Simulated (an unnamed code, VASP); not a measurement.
**SnS: VASP beside the unnamed code**

One calculation is typed for both programs; each brings its own data sets and cutoff. How far apart do they land? The cell comes out of the VASP series on this material, whose earlier steps may have relaxed, scaled or displaced it; both programs get it as it stands.

Method: plane waves, with VASP 6.6.1 beside it; relaxation of cell and atoms at PBEsol with D4, in the unnamed code.

**1. Set-up**

Symmetry: Cmcm, No. 63, orthorhombic system. The conventional cell has a = 4.009 Å, b = 11.106 Å, c = 4.006 Å, α = 90.00°, β = 90.00°, γ = 90.00°. Nearest to Sn lie 5 S at 2.59 to 2.85 Å. Nearest to S lie 5 Sn at 2.59 to 2.85 Å. Farther neighbours and most contacts between anions are not listed.

Coordinates:

```cif
data_structure
_symmetry_space_group_name_H-M 'Cmcm'
_symmetry_Int_Tables_number 63
_cell_length_a 4.0089
_cell_length_b 11.1059
_cell_length_c 4.0058
_cell_angle_alpha 90.000
_cell_angle_beta 90.000
_cell_angle_gamma 90.000
_cell_volume 178.35
loop_
_atom_site_label
_atom_site_type_symbol
_atom_site_symmetry_multiplicity
_atom_site_Wyckoff_symbol
_atom_site_fract_x
_atom_site_fract_y
_atom_site_fract_z
_atom_site_occupancy
Sn1 Sn 4 c 0.50000 0.37846 0.25000 1
S1 S 4 c 0.50000 0.14569 0.25000 1
```

**2. The unnamed code: relaxation of cell and atoms, PBEsol with D4**

The unnamed code runs on its default PAW (the set named soft_2) files.

The relaxed volume is the usual yardstick between codes: its relative difference is about their pressure difference at one cell divided by the bulk modulus.

Input file input.yaml:

```yaml
crystal:
  lattice:
    - [2.0044598789, -5.5529722643, 0.0]
    - [2.0044598789, 5.5529722643, 0.0]
    - [0.0, 0.0, 4.0057682783]
  atoms:
    - { symbol: Sn, position: [0.1215359101, 0.8784640899, 0.75] }
    - { symbol: Sn, position: [0.8784640899, 0.1215359101, 0.25] }
    - { symbol: S, position: [0.354312839, 0.645687161, 0.75] }
    - { symbol: S, position: [0.645687161, 0.354312839, 0.25] }
hamiltonian:
  xc: pbesol
  pseudopotentials: { kind: paw }
  dispersion: d4
kpoints:
  mp_grid: { grid: [6, 6, 6] }
scf:
  occupations: { method: gaussian, width: 0.03 }
relax:
  f_tol: 0.01
  max_steps: 60
  cell: { stress_tol: 0.05 }
output:
  forces: true
  stress: true
  write_density: true
  write_potential: true
  elf: true
  volumetric_format: npy
```

Run with:

```
dft run input.yaml --threads 4 --pin off --max-ram 9216MiB --backend cpu --events-out ev --progress --plain --runs-dir out
```

Numbers of over 12 decimals in the logs are rounded to 6 here.

Output:

```text
Engine: dft, aarch64-unknown-linux-gnu
Pseudopotentials: kind: paw
Pseudopotential: Sn, paw, valence charge 14, recommended cutoff 420 eV (normal), Sn.paw
Pseudopotential: S, paw, valence charge 6, recommended cutoff 420 eV (normal), S.paw
Functional definition: PBEsol
  exchange = pbesol_x
  correlation = pbesol_c
Crystal: 4 atoms, lattice volume = 89.174 Å³
Basis set: ecut = 420 eV, 1745 PW (Γ), exchange–correlation on 80×80×54 points (8 copies of the dense FFT grid, shifted against one another)
Bands: 24, of which v1, the nominal top of the filled ones, is band 20 counted from 1 (19 counted from 0)
Symmetry: 8 space group operations
Space group: Cmcm (ITA 63), of the structure as read, at distance tolerance 4.5e-5 Å
k-points: 52 of 216
Non-local potential: Sn, projectors of the file, l = 0: 2, l = 1: 2, l = 2: 2, l = 3: 2
Non-local potential: S, projectors of the file, l = 0: 2, l = 1: 2, l = 2: 2
PAW form: soft (Blöchl's): semilocal exchange-correlation on the pseudo side does not see the compensation charge
PAW frozen core: Sn, regenerated for the run's functional, and the local potential with it (the file was generated under x = pbe(κ = 0.804, μ = 0.219515), c = pbe(β = 0.066725))
PAW frozen core: S, regenerated for the run's functional, and the local potential with it (the file was generated under x = pbe(κ = 0.804, μ = 0.219515), c = pbe(β = 0.066725))
PAW one-centre angular grid: Sn, 590 points (default); XC on 64 Gauss nodes
PAW one-centre angular grid: S, 110 points (default); XC on 64 Gauss nodes
Initial density: superposition of atomic densities (neutral atoms: chi_scale 0, normalization atom), corrected by the library's trained network
Initial wavefunctions: pseudopotential atomic-orbital guess
Functional: x = pbesol(κ = 0.804, μ = 0.123457), c = pbesol(β = 0.046)
SCF iter   1: F=—  HF=-13672.167317 eV  |F-HF|=—  |Δ(HF+E_count)|=         —  Δρ=4.96e-3  dr2=3.48e-2  ethr=1.77e-3  ⟨swp⟩=6.6  Hψ=6165  notcnv=0
preconditioner: auto → Resta (q_TF=auto, 2.387 Å⁻¹)  ε∞=3.3  [insulator: Δε(μ)=0.134 eV  Ē_g=16.270 eV  σ=0.030 eV  W_gap=1.00  n_scr=26 (ndim 8)  ℏωp=24.9 eV  f_vac=0.000  D(μ)=0.00/eV (n_scr^D=0)  ε∞_Penn≈3.3]
SCF iter   2: F=—  HF=-13672.155676 eV  |F-HF|=—  |Δ(HF+E_count)|=   1.16e-2  Δρ=1.84e-3  dr2=3.17e-3  ethr=8.69e-5  ⟨swp⟩=2.2  Hψ=2118  notcnv=0
SCF iter   3: F=—  HF=-13672.154830 eV  |F-HF|=—  |Δ(HF+E_count)|=   8.45e-4  Δρ=5.73e-4  dr2=2.30e-4  ethr=7.94e-6  ⟨swp⟩=2.0  Hψ=2402  notcnv=0
SCF iter   4: F=—  HF=-13672.154839 eV  |F-HF|=—  |Δ(HF+E_count)|=   8.53e-6  Δρ=2.36e-4  dr2=4.14e-5  ethr=5.75e-7  ⟨swp⟩=2.0  Hψ=1726  notcnv=0
SCF iter   5: F=—  HF=-13672.154830 eV  |F-HF|=—  |Δ(HF+E_count)|=   8.75e-6  Δρ=2.60e-5  dr2=6.30e-7  ethr=1.03e-7  ⟨swp⟩=2.4  Hψ=1770  notcnv=0
SCF iter   6: F=-13672.154830 eV  HF=-13672.154830 eV  |F-HF|=6.58e-10  |Δ(HF+E_count)|=   2.20e-7  Δρ=4.93e-6  dr2=2.57e-8  ethr=2.50e-10  ⟨swp⟩=9.4  Hψ=8912  notcnv=0
SCF 1 converged in 6 iterations: F = -13672.154830 eV  dr2 = 2.57e-8
  greatest PAW one-centre occupation: 0.993 electrons in one spin orbital (limit 2), on the Sn atom at site 1 (counted from 0), in its partial waves of l = 2
relax step   1: F+E_penalty+E_count = -13672.15483030 eV  Δ(F+E_penalty+E_count) = +0.000e0 eV  max|allowed force component| = 3.891e-3 eV/Å  Δτ_max = 0.0000 Å  P = +0.003 GPa  Ω = 89.174 Å³  (6 SCF iters, dr2 threshold 1.00e-7 eV, accepted)
Initial density: handed on by an earlier stage of this run
Initial wavefunctions: pseudopotential atomic-orbital guess (no wavefunctions were taken with the density)
iter 1 solved again at ethr=4.60e-7 eV; its pass at ethr=3.10e-3 eV (dr2=1.84e-4 eV) is discarded
SCF iter   1: F=—  HF=-13672.154850 eV  |F-HF|=—  |Δ(HF+E_count)|=         —  Δρ=5.24e-6  dr2=2.79e-8  ethr=4.60e-7  ⟨swp⟩=2.9  Hψ=9284  notcnv=0
eigensolver tolerance schedule: the retry pair's looser diagonalisation over-reported the residual by 6603.28 of it (diagonalisation noise at 49.54 of the residual, at the tolerance the schedule requests for it); recorded, not acted on — ethr = c·dr2/N_el stays at c = 1.0e-1
preconditioner: auto → Resta (q_TF=auto, 2.387 Å⁻¹)  ε∞=3.3  [insulator: Δε(μ)=0.167 eV  Ē_g=16.308 eV  σ=0.030 eV  W_gap=1.00  n_scr=26 (ndim 8)  ℏωp=24.9 eV  f_vac=0.000  D(μ)=0.00/eV (n_scr^D=0)  ε∞_Penn≈3.3]
SCF iter   2: F=—  HF=-13672.154830 eV  |F-HF|=—  |Δ(HF+E_count)|=   1.94e-5  Δρ=3.50e-6  dr2=1.39e-8  ethr=6.97e-11  ⟨swp⟩=3.4  Hψ=3049  notcnv=0
SCF iter   3: F=—  HF=-13672.154830 eV  |F-HF|=—  |Δ(HF+E_count)|=  7.79e-10  Δρ=1.70e-6  dr2=2.70e-9  ethr=3.47e-11  ⟨swp⟩=2.0  Hψ=1550  notcnv=0
SCF iter   4: F=—  HF=-13672.154830 eV  |F-HF|=—  |Δ(HF+E_count)|=   1.75e-9  Δρ=4.98e-7  dr2=3.07e-10  ethr=6.76e-12  ⟨swp⟩=2.0  Hψ=1648  notcnv=0
SCF iter   5: F=—  HF=-13672.154830 eV  |F-HF|=—  |Δ(HF+E_count)|=  1.82e-11  Δρ=1.67e-7  dr2=4.39e-11  ethr=1.00e-12  ⟨swp⟩=2.6  Hψ=2052  notcnv=0
SCF iter   6: F=-13672.154830 eV  HF=-13672.154830 eV  |F-HF|=9.09e-12  |Δ(HF+E_count)|=  1.82e-12  Δρ=7.32e-8  dr2=5.53e-12  ethr=1.00e-12  ⟨swp⟩=6.2  Hψ=5461  notcnv=0
SCF 2 converged in 6 iterations: F = -13672.154830 eV  dr2 = 5.53e-12
relax step   2: F+E_penalty+E_count = -13672.15483031 eV  Δ(F+E_penalty+E_count) = -8.058e-9 eV  max|allowed force component| = 3.931e-3 eV/Å  Δτ_max = 0.0000 Å  P = +0.003 GPa  Ω = 89.174 Å³  stress off target by 2.80e-2 GPa  SCF on the basis re-selected at this cell (its energy is not comparable with the rows above)  (6 SCF iters)
basis re-selected at this cell: Δ(F+E_penalty+E_count) = -8.058e-9 eV, ΔP = +0.000 GPa vs the last step (what re-selecting the basis moved, of the pressure what is left beyond the Pulay correction that the steps carried, after the strain that the cell walked since its last selection, with what the two solves' SCF thresholds leave and, on support functions, any second-order correction that the steps lacked; it is no m [...]
SCF converged after 6 iterations
Free energy (F): -13672.154830 eV
Harris-Foulkes:  -13672.154830 eV  (|F-HF|=9.09e-12)
Internal energy: -13672.154830 eV  (E = F + TS)
E sigma→0 (E₀):  -13672.154830 eV
Entropy (-TS):   -0.000000 eV (-0.000 meV/atom)
Fermi energy:    9.544824 eV
--- Per-component energies (eV) ---
  E_band       = -163.935851
  E_kinetic    = 586.424738
  E_local      = -1995.558491  (includes V_loc(G=0)·N_el)
  E_nonlocal   = -4.072800
  E_hartree    = 1165.407751
  E_xc         = -953.132680
  E_vxc        = -371.090144  (∫ρ·V_xc dr)
  E_paw        = -9293.172553  (= ΣΔE_a)
  E_vpaw       = -710.454653  (= ΣTr[D̂ρ^β])
  E_aug_tail   = 0.000003  (compensation charges beyond the density's cutoff)
  E_ewald      = -3177.825454
  E_disp       = -0.918922  (pairwise vdW)
  E_core_change = 0.693578  (= ΣΔE_core)
  E_smearing   = -0.000000  (= −TS)
  E_closure    = 0.000000  (closes the sum)
  Σ components = -13672.154830   (vs F -13672.154830, Δ=0.00e0)
--- Forces (eV/Å), atoms counted from 1 ---
  atom   1  Sn     0.00000000    -0.00393083     0.00000000
  atom   2  Sn     0.00000000     0.00393083     0.00000000
  atom   3  S      0.00000000     0.00308638     0.00000000
  atom   4  S      0.00000000    -0.00308638     0.00000000
  max |Σ_I F_I| component: 0.00e0 eV/Å
--- Stress (GPa, compression-positive) ---
       -0.027976       0.000000       0.000000
        0.000000       0.023376       0.000000
        0.000000       0.000000       0.012532
  P = ⅓ Tr σ = 0.0026 GPa (0.026 kbar)
--- Band table (eV; the first three rows and the last of 52) ---
  k-point 0: bands = [... 16 lower, 5.7680, 6.5437, 7.2100, 8.6244, 12.7023, 13.4087, 13.6571, 14.2222]
  k-point 1: bands = [... 16 lower, 5.9845, 6.7320, 7.6468, 8.4919, 12.5122, 12.7503, 13.3283, 13.8489]
  k-point 2: bands = [... 16 lower, 6.5616, 7.1402, 8.4757, 8.5377, 11.2278, 11.4152, 11.4505, 12.2516]
  k-point 51: bands = [... 16 lower, 7.3200, 7.3200, 8.2406, 8.2406, 11.4702, 11.4702, 11.7786, 11.7786]
--- Relaxed structure (1 steps of the walk, 1 accepted, 1 SCFs on fresh bases) ---
  F+E_penalty+E_count = -13672.15483031 eV   max|allowed force component| = 3.931e-3 eV/Å   (the final SCF, on the basis selected at the relaxed cell)
  cell:  # Å, volume = 89.1741 Å³
    - [2.0044598789, -5.5529722643, 0.0]
    - [2.0044598789, 5.5529722643, 0.0]
    - [0.0, 0.0, 4.0057682783]
  atoms:
    - { symbol: Sn, position: [0.121536, 0.8784640899, 0.75] }
    - { symbol: Sn, position: [0.8784640899, 0.121536, 0.25] }
    - { symbol: S, position: [0.354312839, 0.645687161, 0.75] }
    - { symbol: S, position: [0.645687161, 0.354312839, 0.25] }
```

Wall time 3.9 s (4 threads of Arm Neoverse V2, shared host); peak memory 0.45 GiB; 15 s of CPU time.

**3. VASP: relaxation of cell and atoms, PBEsol with D4**

The same cell, functional, mesh and smearing now go to VASP, with its own data sets and cutoff.

Lines of VASP's logs that name or quote its potential files are left out.

Input file INCAR:

```
SYSTEM = SnS
PREC = Accurate
ENCUT = 450
EDIFF = 1E-06
NELM = 100
ISMEAR = 0
SIGMA = 0.03
LREAL = .FALSE.
ALGO = Normal
GGA = PS
IVDW = 13
NBANDS = 26
LORBIT = 11
LWAVE = .FALSE.
LCHARG = .FALSE.
KPAR = 4
IBRION = 2
NSW = 50
ISIF = 3
EDIFFG = -0.004
```

Input file POSCAR:

```
SnS
1.0
    2.0044598789     -5.5529722643      0.0000000000
    2.0044598789      5.5529722643      0.0000000000
    0.0000000000      0.0000000000      4.0057682783
Sn S
2 2
Direct
    0.1215359101      0.8784640899      0.7500000000
    0.8784640899      0.1215359101      0.2500000000
    0.3543128390      0.6456871610      0.7500000000
    0.6456871610      0.3543128390      0.2500000000
```

Input file KPOINTS:

```
Automatic mesh
0
Gamma
6 6 6
0 0 0
```

The projector-augmented-wave data sets are Sn_d and S (PBE family, release 64).

Run with:

```
mpirun -np 4 vasp_std
```

Output:

```text
[banner, memory and clock lines left out]
running    4 mpi-ranks, on    1 nodes
 distrk:  each k-point on    1 cores,    4 groups
 distr:  one band on    1 cores,    1 groups

 POSCAR found type information on POSCAR SnS
 POSCAR found :  2 types and       4 ions
|                                                                             |
|               ----> ADVICE to this user running VASP <----                  |
|                                                                             |
|     You enforced a specific xc type in the INCAR file but a different       |
|     [... a line on the potential file left out ...]
|     I HOPE YOU KNOW WHAT YOU ARE DOING!                                     |
|                                                                             |

 LDA part: xc-table for (Slater+PW92), standard interpolation
 POSCAR, INCAR and KPOINTS ok, starting setup
 FFT: planning ... GRIDC
 FFT: planning ... GRID_SOFT
 FFT: planning ... GRID
 WAVECAR not read
 entering main loop
       N       E                     dE             d eps       ncg     rms          rms(c)
DAV:   1     0.345336702245E+03    0.34534E+03   -0.18361E+04  2732   0.195E+03
DAV:   2     0.272556382483E+02   -0.31808E+03   -0.31161E+03  2776   0.467E+02
DAV:   3    -0.175971260598E+02   -0.44853E+02   -0.44017E+02  3356   0.158E+02
DAV:   4    -0.196109268172E+02   -0.20138E+01   -0.20064E+01  3188   0.348E+01
DAV:   5    -0.196650462956E+02   -0.54119E-01   -0.54084E-01  3676   0.608E+00    0.840E+00
DAV:   6    -0.191534201837E+02    0.51163E+00   -0.12839E+00  3654   0.762E+00    0.555E+00
DAV:   7    -0.191419975916E+02    0.11423E-01   -0.31373E-01  3612   0.288E+00    0.214E+00
DAV:   8    -0.191380661503E+02    0.39314E-02   -0.38643E-02  3596   0.144E+00    0.282E-01
DAV:   9    -0.191376865897E+02    0.37956E-03   -0.48204E-03  3392   0.495E-01    0.868E-02
DAV:  10    -0.191377093129E+02   -0.22723E-04   -0.40406E-04  3066   0.131E-01    0.513E-02
DAV:  11    -0.191377183975E+02   -0.90846E-05   -0.73864E-05  4012   0.635E-02    0.149E-02
DAV:  12    -0.191377182101E+02    0.18743E-06   -0.70186E-06  2768   0.172E-02
   1 F= -.20055990E+02 E0= -.20055990E+02  d E =-.200560E+02
 curvature:   0.00 expect dE= 0.000E+00 dE for cont linesearch  0.000E+00
 trial: gam= 0.00000 g(F)=  0.346E-06 g(S)=  0.334E-04 ort = 0.000E+00 (trialstep = 0.100E+01)
 search vector abs. value=  0.337E-04
 bond charge predicted
       N       E                     dE             d eps       ncg     rms          rms(c)
DAV:   1    -0.191389908805E+02   -0.12725E-02   -0.86583E-03  3402   0.121E+00    0.115E-01
DAV:   2    -0.191386986815E+02    0.29220E-03   -0.62932E-04  3330   0.317E-01    0.486E-02
DAV:   3    -0.191386291000E+02    0.69582E-04   -0.22663E-04  3534   0.189E-01    0.118E-02
DAV:   4    -0.191386242536E+02    0.48464E-05   -0.14058E-05  3040   0.267E-02    0.487E-03
DAV:   5    -0.191386227228E+02    0.15307E-05   -0.68355E-07  1500   0.776E-03    0.200E-03
DAV:   6    -0.191386221658E+02    0.55708E-06   -0.36822E-07  1424   0.682E-03
   2 F= -.20055989E+02 E0= -.20055989E+02  d E =0.119081E-05
 trial-energy change:    0.000001  1 .order   -0.000008   -0.000034    0.000019
 step:   0.4033(harm=  0.6440)  dis= 0.00003  next Energy=   -20.055996 (dE=-0.623E-05)
 bond charge predicted
       N       E                     dE             d eps       ncg     rms          rms(c)
DAV:   1    -0.191382192345E+02    0.40349E-03   -0.31163E-03  3402   0.728E-01    0.690E-02
DAV:   2    -0.191381120051E+02    0.10723E-03   -0.22587E-04  3338   0.191E-01    0.292E-02
DAV:   3    -0.191380875589E+02    0.24446E-04   -0.80736E-05  3510   0.114E-01    0.699E-03
DAV:   4    -0.191380878350E+02   -0.27609E-06   -0.49286E-06  2734   0.160E-02
   3 F= -.20055995E+02 E0= -.20055994E+02  d E =-.446492E-05
 curvature:  -0.17 expect dE=-0.702E-06 dE for cont linesearch -0.627E-06
 trial: gam=-0.20699 g(F)=  0.165E-08 g(S)=  0.401E-05 ort = 0.110E-04 (trialstep = 0.881E+00)
 search vector abs. value=  0.909E-06
 reached required accuracy - stopping structural energy minimisation
```

(Continued in part 2 of 2.)

[Lines on the potential files, build, host, timing and source positions are cut from VASP's logs without a mark.]

[Logs are printed without paths, hosts, clocks, repeated set-up lines and the standing remarks that a program may print on its own settings, such as how far it seeks lower states.]

[Hosts, paths, dates, database ids (printed as entryN), source tags and the programs' standing remarks are cut or masked in the printed files.]
